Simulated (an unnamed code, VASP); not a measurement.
## SrTe in two plane-wave programs

Aim: how closely do two programs agree when they are given the same cell, functional and k mesh? The structure shown is the end of the unnamed-code relaxation below.

Program: the unnamed code. Level of theory: plane waves, with VASP 6.6.1 beside it; HSE06. Results are calculated unless marked as measured.

### 1. The starting structure

It takes space group Fm-3m (No. 225, cubic). The conventional cell has a = 6.699 Å, b = 6.699 Å, c = 6.699 Å, α = 90.00°, β = 90.00°, γ = 90.00°. Nearest to Sr lie 6 Te at 3.35 Å. Nearest to Te lie 6 Sr at 3.35 Å. Farther neighbours and most contacts between anions are not listed.

Structure file:

```cif
data_structure
_symmetry_space_group_name_H-M 'Fm-3m'
_symmetry_Int_Tables_number 225
_cell_length_a 6.6987
_cell_length_b 6.6987
_cell_length_c 6.6987
_cell_angle_alpha 90.000
_cell_angle_beta 90.000
_cell_angle_gamma 90.000
_cell_volume 300.59
loop_
_atom_site_label
_atom_site_type_symbol
_atom_site_symmetry_multiplicity
_atom_site_Wyckoff_symbol
_atom_site_fract_x
_atom_site_fract_y
_atom_site_fract_z
_atom_site_occupancy
Sr1 Sr 4 a 0.00000 0.00000 0.00000 1
Te1 Te 4 b 0.50000 0.00000 0.00000 1
```

### 2. The unnamed code: relaxation, HSE06

The unnamed code runs on its default PAW (the set named soft_2) files.

This run makes the geometry at which the two programs are then compared.

input.yaml

```yaml
crystal:
  lattice:
    - [0.0, 3.3558353104, 3.3558353104]
    - [3.3558353104, 0.0, 3.3558353104]
    - [3.3558353104, 3.3558353104, 0.0]
  atoms:
    - { symbol: Sr, position: [0.0, 0.0, 0.0] }
    - { symbol: Te, position: [0.5, 0.5, 0.5] }
kpoints:
  mp_grid: { grid: [4, 4, 4] }
hamiltonian:
  xc: hse06
scf:
  occupations: { method: gaussian, width: 0.02 }
output:
  forces: true
  stress: true
  eigenvalues: true
relax:
  adjacent_minimum: "off"
  f_tol: 0.005
  max_steps: 15
  cell: { stress_tol: 0.03 }
```

Run with:

```sh
> dft run input.yaml --threads 4 --pin off --max-ram 8192MiB --backend cpu --events-out ev --progress --plain --runs-dir out
```

Numbers of over 12 decimals in the logs are rounded to 6 here.

What it wrote:

```text
Engine: dft, aarch64-unknown-linux-gnu
Pseudopotentials: kind: paw
Pseudopotential: Sr, paw, valence charge 10, recommended cutoff 420 eV (normal), Sr.paw
Pseudopotential: Te, paw, valence charge 16, recommended cutoff 420 eV (normal), Te.paw
Functional definition: HSE06
  parameter a = 0.25
  parameter omega = 0.11/bohr
  exchange = pbe_x - a*pbe_x_sr(omega) + a*exact_x_sr(omega)
  correlation = pbe_c
Crystal: 2 atoms, lattice volume = 75.584 Å³
Basis set: ecut = 420 eV, 1459 PW (Γ), exchange–correlation on 64×64×64 points (8 copies of the dense FFT grid, shifted against one another)
Bands: 17, of which v1, the nominal top of the filled ones, is band 13 counted from 1 (12 counted from 0)
Symmetry: 48 space group operations
Space group: Fm-3m (ITA 225), of the structure as read, at distance tolerance 4.2e-5 Å
k-points: 8 of 64
Non-local potential: Sr, projectors of the file, l = 0: 3, l = 1: 2, l = 2: 2
Non-local potential: Te, projectors of the file, l = 0: 2, l = 1: 2, l = 2: 2, l = 3: 2
PAW form: soft (Blöchl's): semilocal exchange-correlation on the pseudo side does not see the compensation charge
PAW frozen core: Sr, regenerated for the run's functional, and the local potential with it (the file was generated under x = pbe(κ = 0.804, μ = 0.219515), c = pbe(β = 0.066725))
PAW frozen core: Te, regenerated for the run's functional, and the local potential with it (the file was generated under x = pbe(κ = 0.804, μ = 0.219515), c = pbe(β = 0.066725))
PAW one-centre angular grid: Sr, 110 points (default); XC on 64 Gauss nodes
PAW one-centre angular grid: Te, 590 points (default); XC on 64 Gauss nodes
Initial density: superposition of atomic densities (neutral atoms: chi_scale 0, normalization atom), corrected by the library's trained network
Initial wavefunctions: pseudopotential atomic-orbital guess
Functional: x = pbe(κ = 0.804, μ = 0.219515), c = pbe(β = 0.066725), warm-up for x = pbe(κ = 0.804, μ = 0.219515) + 0.25 (exact − pbe) at short range (hse, ω = 0.207870 Å⁻¹), c = pbe(β = 0.066725); HSE06 as pw.x's `hse` composes it (authors' and Libxc's form: `xc: wpbeh`)
SCF iter   1: F=—  HF=-10527.667591 eV  |F-HF|=—  |Δ(HF+E_count)|=         —  Δρ=6.94e-4  dr2=3.16e-4  ethr=1.77e-3  ⟨swp⟩=4.2  Hψ=987  notcnv=0
preconditioner: auto → none  [insulator: Δε(μ)=1.763 eV  Ē_g=7.838 eV  σ=0.020 eV  W_gap=1.00  n_scr=14 (ndim 8)  ℏωp=12.1 eV  f_vac=0.001  D(μ)=0.00/eV (n_scr^D=0)]
SCF iter   2: F=-10527.667713 eV  HF=-10527.667673 eV  |F-HF|=3.95e-5  |Δ(HF+E_count)|=   8.21e-5  Δρ=2.80e-4  dr2=3.82e-5  ethr=1.22e-6  ⟨swp⟩=4.5  Hψ=394  notcnv=0  defer=4
SCF 1 stopped early in 2 iterations: F = -10527.667713 eV  dr2 = 3.82e-5
  greatest PAW one-centre occupation: 0.998 electrons in one spin orbital (limit 2), on the Te atom at site 1 (counted from 0), in its partial waves of l = 2
Initial density: handed on by an earlier stage of this run
Initial wavefunctions: those handed on with the density
Functional: x = pbe(κ = 0.804, μ = 0.219515) + 0.25 (exact − pbe) at short range (hse, ω = 0.207870 Å⁻¹), c = pbe(β = 0.066725); HSE06 as pw.x's `hse` composes it (authors' and Libxc's form: `xc: wpbeh`)
Exchange kernel: α = 0.2500, screened, ω = 0.2079 Å⁻¹, Wigner–Seitz truncation, v(0) = 1042.0459 eV·Å³, q-mesh 4×4×4, nearest image of the exchange supercell L = 18.98 Å, pair-density grid 18×18×18, without the augmentation charges, whose exchange is taken in its separable form by FFT convolution over the k-point mesh (sized by the pseudopotential files, 27×27×27 at the most), smooth part of the exact exchange by density-matrix convolution
Frozen-core exchange: fock
SCF iter   1: F=—  HF=-10535.001714 eV  |F-HF|=—  |Δ(HF+E_count)|=         —  Δρ=2.36e-3  dr2=6.55e-3  ethr=1.47e-6  ⟨swp⟩=7.5  Hψ=659  notcnv=0
preconditioner: auto → none  [insulator: Δε(μ)=2.526 eV  Ē_g=9.121 eV  σ=0.020 eV  W_gap=1.00  n_scr=14 (ndim 8)  ℏωp=12.1 eV  f_vac=0.001  D(μ)=0.00/eV (n_scr^D=0)]
SCF iter   2: F=—  HF=-10534.999400 eV  |F-HF|=—  |Δ(HF+E_count)|=   2.31e-3  Δρ=1.08e-3  dr2=7.56e-4  ethr=1.47e-6  ⟨swp⟩=4.6  Hψ=470  notcnv=0
SCF iter   3: F=—  HF=-10535.003241 eV  |F-HF|=—  |Δ(HF+E_count)|=   3.84e-3  Δρ=6.89e-4  dr2=2.78e-4  ethr=1.47e-6  ⟨swp⟩=4.4  Hψ=416  notcnv=0
iter 4 solved again at ethr=1.01e-7 eV; its pass at ethr=1.04e-6 eV (dr2=2.61e-5 eV) is discarded
SCF iter   4: F=—  HF=-10535.003196 eV  |F-HF|=—  |Δ(HF+E_count)|=   4.53e-5  Δρ=2.50e-4  dr2=3.30e-5  ethr=1.01e-7  ⟨swp⟩=2.2  Hψ=498  notcnv=0
SCF iter   5: F=—  HF=-10535.003196 eV  |F-HF|=—  |Δ(HF+E_count)|=   3.15e-7  Δρ=8.52e-6  dr2=6.49e-6  ethr=1.01e-7  ⟨swp⟩=2.6  Hψ=249  notcnv=0
SCF iter   6: F=-10535.003274 eV  HF=-10535.003276 eV  |F-HF|=2.41e-6  |Δ(HF+E_count)|=   8.05e-5  Δρ=4.53e-5  dr2=3.35e-6  ethr=3.20e-10  ⟨swp⟩=5.8  Hψ=507  notcnv=0
[...]
SCF iter   3: F=—  HF=-10535.003643 eV  |F-HF|=—  |Δ(HF+E_count)|=   5.26e-8  Δρ=4.40e-6  dr2=2.19e-8  ethr=5.17e-10  ⟨swp⟩=3.0  Hψ=312  notcnv=0
[...]
SCF 6 stopped early in 6 iterations: F = -10535.003643 eV  dr2 = 9.68e-11
hybrid outer 2: dexx = +2.685e-7 eV, tail = 7.94e-8 eV, Δε = 4.48e-3 eV (about 2.75e-4 eV left of the loop's levels)
[...]
Frozen-core exchange: fock
iter 1 solved again at ethr=1.71e-11 eV; its pass at ethr=1.00e-1 eV (dr2=4.44e-9 eV) is discarded
SCF iter   1: F=—  HF=-10535.003617 eV  |F-HF|=—  |Δ(HF+E_count)|=         —  Δρ=3.38e-6  dr2=1.91e-9  ethr=1.71e-11  ⟨swp⟩=19.6  Hψ=1185  notcnv=9
preconditioner: auto → none  [insulator: Δε(μ)=2.984 eV  Ē_g=9.758 eV  σ=0.020 eV  W_gap=1.00  n_scr=14 (ndim 8)  ℏωp=12.1 eV  f_vac=0.003  D(μ)=0.00/eV (n_scr^D=0)]
SCF iter   2: F=—  HF=-10535.003617 eV  |F-HF|=—  |Δ(HF+E_count)|=   1.38e-9  Δρ=1.47e-6  dr2=4.61e-10  ethr=6.68e-12  ⟨swp⟩=3.1  Hψ=316  notcnv=0  defer=1
iter 3 solved again at ethr=1.00e-12 eV; its pass at ethr=1.11e-12 eV (dr2=2.14e-11 eV) is discarded
SCF iter   3: F=—  HF=-10535.003617 eV  |F-HF|=—  |Δ(HF+E_count)|=  1.20e-10  Δρ=3.41e-7  dr2=1.58e-9  ethr=1.00e-12  ⟨swp⟩=2.0  Hψ=555  notcnv=0
SCF iter   4: F=—  HF=-10535.003617 eV  |F-HF|=—  |Δ(HF+E_count)|=   3.97e-8  Δρ=7.73e-7  dr2=3.15e-10  ethr=1.00e-12  ⟨swp⟩=7.0  Hψ=524  notcnv=0
SCF iter   5: F=-10535.003617 eV  HF=-10535.003617 eV  |F-HF|=0.00e0  |Δ(HF+E_count)|=  2.95e-10  Δρ=1.29e-7  dr2=5.69e-12  ethr=1.00e-12  ⟨swp⟩=3.1  Hψ=313  notcnv=0
SCF 8 converged in 5 iterations: F = -10535.003617 eV  dr2 = 5.69e-12
hybrid outer 1: dexx = +4.115e-8 eV, tail = 2.66e-10 eV
Exchange kernel: α = 0.2500, screened, ω = 0.2079 Å⁻¹, Wigner–Seitz truncation, v(0) = 1041.9545 eV·Å³, q-mesh 4×4×4, nearest image of the exchange supercell L = 18.95 Å, pair-density grid 18×18×18, without the augmentation charges, whose exchange is taken in its separable form by FFT convolution over the k-point mesh (sized by the pseudopotential files, 27×27×27 at the most), smooth part of the exact exchange by density-matrix convolution
Frozen-core exchange: fock
SCF iter   1: F=—  HF=-10535.003617 eV  |F-HF|=—  |Δ(HF+E_count)|=         —  Δρ=2.01e-7  dr2=1.17e-11  ethr=5.12e-12  ⟨swp⟩=15.6  Hψ=644  notcnv=0
preconditioner: auto → none  [insulator: Δε(μ)=2.484 eV  Ē_g=9.119 eV  σ=0.020 eV  W_gap=1.00  n_scr=14 (ndim 8)  ℏωp=12.1 eV  f_vac=0.003  D(μ)=0.00/eV (n_scr^D=0)]
SCF iter   2: F=-10535.003617 eV  HF=-10535.003617 eV  |F-HF|=1.82e-12  |Δ(HF+E_count)|=    0.00e0  Δρ=9.29e-8  dr2=1.82e-12  ethr=1.00e-12  ⟨swp⟩=2.0  Hψ=240  notcnv=0
SCF 9 converged in 2 iterations: F = -10535.003617 eV  dr2 = 1.82e-12
  Residual-converged pass: ⟨swp⟩=4.9  Hψ=439  notcnv=0  max |occ|·‖R‖ = 9.5e-9 eV (tolerance 1.0e-8 eV)  dr2=1.74e-12  dr2_onsite=3.97e-13  max |Δocc| = 0.0e0
hybrid outer 2: dexx = +2.075e-12 eV, tail = 5.17e-12 eV, Δε = 6.92e-6 eV (about 1.26e-6 eV left of the loop's levels)
relax step   3: F+E_penalty+E_count = -10535.00361700 eV  Δ(F+E_penalty+E_count) = +2.598e-5 eV  max|allowed force component| = 2.860e-30 eV/Å  Δτ_max = 0.0000 Å  P = +0.011 GPa  Ω = 75.146 Å³  stress off target by 1.06e-2 GPa  SCF on the basis re-selected at this cell (its energy is not comparable with the rows above)  (7 SCF iters)
basis re-selected at this cell: Δ(F+E_penalty+E_count) = +2.598e-5 eV, ΔP = -0.000 GPa vs the last step (what re-selecting the basis moved, of the pressure what is left beyond the Pulay correction that the steps carried, after the strain that the cell walked since its last selection, with what the two solves' SCF thresholds leave and, on support functions, any second-order correction that the steps lacked; it is no m [...]
hybrid SCF converged: 2 outer / 7 inner (+0 warm-up), last move |dexx| = 2.07e-12 eV, tail = 5.17e-12 eV
Stability not checked: this state was not tested for a lower state beside it, because the functional holds exact exchange (a hybrid, or Hartree-Fock), whose exchange loop this test does not read (fock_operator; see scf.lower_state_search)
Free energy (F): -10535.003617 eV
Frozen-core exchange: fock
Harris-Foulkes:  -10535.003617 eV  (|F-HF|=1.82e-12)
Internal energy: -10535.003617 eV  (E = F + TS)
E sigma→0 (E₀):  -10535.003617 eV
Fermi energy:    7.273200 eV
--- Per-component energies (eV) ---
  E_band       = -427.009616
  E_kinetic    = 425.514312
  E_local      = -2112.275270  (includes V_loc(G=0)·N_el)
  E_nonlocal   = -109.777911
  E_hartree    = 1054.603026
  E_xc         = -239.126370
  E_vxc        = -213.724472  (∫ρ·V_xc dr)
  E_exx        = -68.686108  (= α·E_x^exact, valence–valence)
  E_paw        = -7355.581119  (= ΣΔE_a)
  E_vpaw       = -388.579942  (= ΣTr[D̂ρ^β])
  E_aug_tail   = -0.000177  (compensation charges beyond the density's cutoff)
  E_ewald      = -2129.121276
  E_core_change = -0.552724  (= ΣΔE_core)
  E_smearing   = -0.000000  (= −TS)
  E_closure    = -0.000000  (closes the sum)
  Σ components = -10535.003617   (vs F -10535.003617, Δ=1.82e-12)
--- Forces (eV/Å), atoms counted from 1 ---
  atom   1  Sr    -0.00000000     0.00000000    -0.00000000
  atom   2  Te     0.00000000     0.00000000    -0.00000000
  max |Σ_I F_I| component: 4.80e-30 eV/Å
--- Stress (GPa, compression-positive) ---
        0.010620      -0.000000      -0.000000
       -0.000000       0.010620      -0.000000
       -0.000000      -0.000000       0.010620
  P = ⅓ Tr σ = 0.0106 GPa (0.106 kbar)
--- Band table (eV; the first three rows and the last of 8) ---
  k-point 0: bands = [... 9 lower, -4.8130, 6.0311, 6.0311, 6.0311, 9.6517, 10.2255, 10.2255, 10.2255]
  k-point 1: bands = [... 9 lower, -4.4793, 4.2299, 5.3845, 5.3845, 10.0840, 11.0082, 11.0082, 12.0573]
  k-point 2: bands = [... 9 lower, -4.1052, 3.0285, 4.9087, 4.9087, 10.6227, 12.2606, 12.5070, 12.5070]
  k-point 7: bands = [... 9 lower, -4.1916, 4.3497, 4.3497, 4.4509, 10.8628, 10.8628, 11.3926, 12.8610]
--- Relaxed structure (2 steps of the walk, 2 accepted, 1 SCFs on fresh bases) ---
  F+E_penalty+E_count = -10535.00361700 eV   max|allowed force component| = 2.860e-30 eV/Å   (the final SCF, on the basis selected at the relaxed cell)
  cell:  # Å, volume = 75.1465 Å³
    - [0, 3.349342, 3.349342]
    - [3.349342, 0, 3.349342]
    - [3.349342, 3.349342, 0]
  atoms:
    - { symbol: Sr, position: [0, 0, 0] }
    - { symbol: Te, position: [0.5, 0.5, 0.5] }
```

The job ended after 19 s (4 threads of Arm Neoverse V1, shared host; peak memory 0.77 GiB).

In the SCF lines HF is the Harris–Foulkes energy and dr2 the Hartree energy of the density residual, in eV; the loop may stop once dr2 is under the threshold and the program's other checks hold. Hψ counts applications of the Hamiltonian.

[end of part 1 of 2]

[Lines on the potential files, build, host, timing and source positions are cut from VASP's logs without a mark.]

[Logs are printed without paths, hosts, clocks, repeated set-up lines and the standing remarks that a program may print on its own settings, such as how far it seeks lower states.]

[Hosts, paths, dates, database ids (printed as entryN), source tags and the programs' standing remarks are cut or masked in the printed files.]

[VASP runs that did not converge can be left out without a line of their own.]
